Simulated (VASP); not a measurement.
Set up this calculation in VASP 6.6.1, as the native input.

```
Task                   : single point
Functional             : PBEsol
Potentials or basis    : VASP PAW PBE potentials, release 64 (Sc_sv, Pt)
Cutoff                 : 520 eV
k mesh                 : 12 × 12 × 12
Occupations            : gaussian, width 0.1 eV
Spin                   : no spin polarisation
Further INCAR settings : ALGO = Normal; EDIFF = 1e-06
```

The structure of ScPt lies in POSCAR:

```
ScPt
1.0
    3.2894328500      0.0000000000      0.0000000000
    0.0000000000      3.2894328500      0.0000000000
    0.0000000000      0.0000000000      3.2894328500
Sc Pt
1 1
Direct
    0.5000000000      0.5000000000      0.5000000000
    0.0000000000      0.0000000000      0.0000000000
```

The cell comes from a database or a generator and needn't be the stable form of this composition.

These files were run (other wordings do the same):

INCAR

```
  PREC = Accurate
  ENCUT = 520
  EDIFF = 1E-6
  ISMEAR = 0
  SIGMA = 0.1
  LREAL = F
  LASPH = T
  NELM = 60
  ALGO = Normal
  ISIF = 2
  LWAVE = F
  LCHARG = T
  GGA = PS
  LELF = T
  LVHAR = T
```

KPOINTS

```
Automatic mesh
0
Gamma
  12 12 12
```

Potentials or basis: VASP PAW PBE potentials, release 64 (Sc_sv, Pt).

Command:

```bash
$ cat potpaw_PBE.64/Sc_sv/POTCAR potpaw_PBE.64/Pt/POTCAR > POTCAR
$ mpirun -np 1 vasp_std > vasp.out
```

Results of the run:

The pressure is -3.6 GPa and the band gap on the k mesh is none (metal or under the smearing width).

Caveat: the PAW data sets were made with another functional, which shifts forces and pressure a little.

Wall time 21 s on 1 thread of AMD EPYC 9R14 (Zen 4) (shared host), peak memory 0.14 GiB.
